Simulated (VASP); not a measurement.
# YCu (R3m) in VASP: a series of runs, part 2 of 2

VASP 6.6.1. The steps go on from the part before.

### Step 3. Single point, PBEsol (shortest bond scaled by 0.58)

INCAR reads:

```
SYSTEM = YCu
PREC = Accurate
ENCUT = 520
EDIFF = 1E-7
ISMEAR = -1
SIGMA = 0.05
LREAL = .False.
LASPH = .True.
NELM = 100
ALGO = Normal
ISIF = 2
LWAVE = .False.
LCHARG = .False.
GGA = PS
NBANDS = 18
```

KPOINTS reads:

```
regular mesh
0
Gamma
  9 9 9
  0 0 0
```

POSCAR reads:

```
YCu
1.0
    3.4581153900      0.0000000000      0.0000000000
    0.0000000000      3.4581153900      0.0000000000
    0.0000000000      0.0000000000      3.4581153900
Y Cu
1 1
Direct
   -0.1050000000     -0.1050000000     -0.1050000000
    0.6050000000      0.6050000000      0.6050000000
```

Potentials or basis: VASP PAW PBE potentials, release 64 (Y_sv, Cu).

Launch:

```console
$ cat potpaw_PBE.64/Y_sv/POTCAR potpaw_PBE.64/Cu/POTCAR > POTCAR
$ mpirun -np 1 vasp_std > vasp.out
```

OUTCAR:

```text
SYSTEM = YCu
   PREC = Accurate
   ENCUT = 520
   EDIFF = 1E-7
   ISMEAR = -1
   LREAL = .False.
   LASPH = .True.
   NELM = 100
   ISIF = 2
   GGA = PS

 ion  position               nearest neighbor table
   1  0.895  0.895  0.895-   2 1.74   2 2.84   2 2.84   2 2.84
   2  0.605  0.605  0.605-   1 1.74   1 2.84   1 2.84   1 2.84

 -----------------------------------------------------------------------------
|                                                                             |
[... 710 lines left out ...]

  FORCE on cell =-STRESS in cart. coord.  units (eV):
  Direction    XX          YY          ZZ          XY          YZ          ZX
  --------------------------------------------------------------------------------------
  -------------------------------------------------------------------------------------
  Total       12.3568205     12.3568205     12.3568205     11.1102377     11.1102377     11.1102377
  in kB      478.7390772    478.7390772    478.7390772    430.4428414    430.4428414    430.4428414
  external PRESSURE =     478.7390772 kB  Pullay stress =       0.0000000 kB

 VOLUME and BASIS-vectors are now :
 -----------------------------------------------------------------------------
  energy-cutoff  :      520.00
  volume of cell :       41.35
      direct lattice vectors                 reciprocal lattice vectors
     3.458115390  0.000000000  0.000000000     0.289174850  0.000000000  0.000000000
     0.000000000  3.458115390  0.000000000     0.000000000  0.289174850  0.000000000
     0.000000000  0.000000000  3.458115390     0.000000000  0.000000000  0.289174850

 POSITION                                       TOTAL-FORCE (eV/Angst)
 -----------------------------------------------------------------------------------
      3.09501      3.09501      3.09501        12.327882     12.327882     12.327882
      2.09216      2.09216      2.09216       -12.327882    -12.327882    -12.327882
 -----------------------------------------------------------------------------------
    total drift:                                0.000950      0.000950      0.000934

  FREE ENERGIE OF THE ION-ELECTRON SYSTEM (eV)
  ---------------------------------------------------
  free  energy   TOTEN  =        -5.1912446570 eV

  energy  without entropy=       -5.1731300220  energy(sigma->0) =       -5.18218734
```

OSZICAR:

```text
N       E                     dE             d eps       ncg     rms          rms(c)
DAV:   1     0.131165475029E+03    0.13117E+03   -0.10531E+04  3068   0.151E+03
DAV:   2     0.323620470543E+01   -0.12793E+03   -0.12325E+03  3210   0.315E+02
DAV:   3    -0.592439455683E+01   -0.91606E+01   -0.89290E+01  4912   0.757E+01
DAV:   4    -0.635903217901E+01   -0.43464E+00   -0.42874E+00  4362   0.122E+01
DAV:   5    -0.637135931132E+01   -0.12327E-01   -0.12313E-01  4388   0.202E+00    0.438E+01
DAV:   6    -0.637891457238E+01   -0.75553E-02   -0.15655E+01  3290   0.107E+02    0.221E+01
DAV:   7    -0.556517488938E+01    0.81374E+00   -0.87929E+00  3294   0.691E+01    0.165E+01
DAV:   8    -0.518512575068E+01    0.38005E+00   -0.15280E+00  3406   0.309E+01    0.181E+00
DAV:   9    -0.519240131065E+01   -0.72756E-02   -0.82655E-02  3926   0.230E+00    0.869E-01
DAV:  10    -0.519172375646E+01    0.67755E-03   -0.18862E-02  3578   0.141E+00    0.419E-01
DAV:  11    -0.519125406461E+01    0.46969E-03   -0.32696E-03  3366   0.614E-01    0.243E-01
DAV:  12    -0.519124629573E+01    0.77689E-05   -0.17724E-04  3856   0.102E-01    0.619E-02
DAV:  13    -0.519124633286E+01   -0.37132E-07   -0.52028E-05  4412   0.937E-02    0.639E-02
DAV:  14    -0.519124539324E+01    0.93962E-06   -0.53324E-06  4256   0.435E-02    0.298E-02
DAV:  15    -0.519124473231E+01    0.66093E-06   -0.11612E-06  4212   0.250E-02    0.118E-02
DAV:  16    -0.519124465705E+01    0.75260E-07   -0.14581E-07  2192   0.361E-03
   1 F= -.51912447E+01 E0= -.51821873E+01  d E =-.181146E-01
```

stdout:

```text
POSCAR found type information on POSCAR Y Cu
 POSCAR found :  2 types and       2 ions
 scaLAPACK will be used
 -----------------------------------------------------------------------------
|                                                                             |
|                                                                             |
|     You enforced a specific xc type in the INCAR file but a different       |
[... 18 lines left out ...]
 -----------------------------------------------------------------------------

 POSCAR, INCAR and KPOINTS ok, starting setup
 FFT: planning ... GRIDC
 FFT: planning ... GRID_SOFT
 FFT: planning ... GRID
 WAVECAR not read
 entering main loop
```

Run time: 28 s. Hardware: 1 thread of Intel Xeon 6975P-C (Granite Rapids), shared host; peak memory 0.22 GiB.

Results:

| Item | Value |
| --- | --- |
| Free energy | -5.1912 eV |
| Pressure | 47.9 GPa |
| Largest force | 21.353 eV/Å |
| Band gap on the k mesh | zero (bands 11 and 12 overlap by 1.33 eV) |

Forces in eV/Å, atoms in the order of the input:
```
Y    12.328  12.328  12.328
Cu  -12.328 -12.328 -12.328
```

Caveat: the cell differs from its parent crystal (shortest bond scaled by 0.58); atoms lie so close that the PAW spheres overlap strongly, which falsifies energies and pressures; the cell stands under pressure; the PAW data sets were made with another functional, which shifts forces and pressure a little.
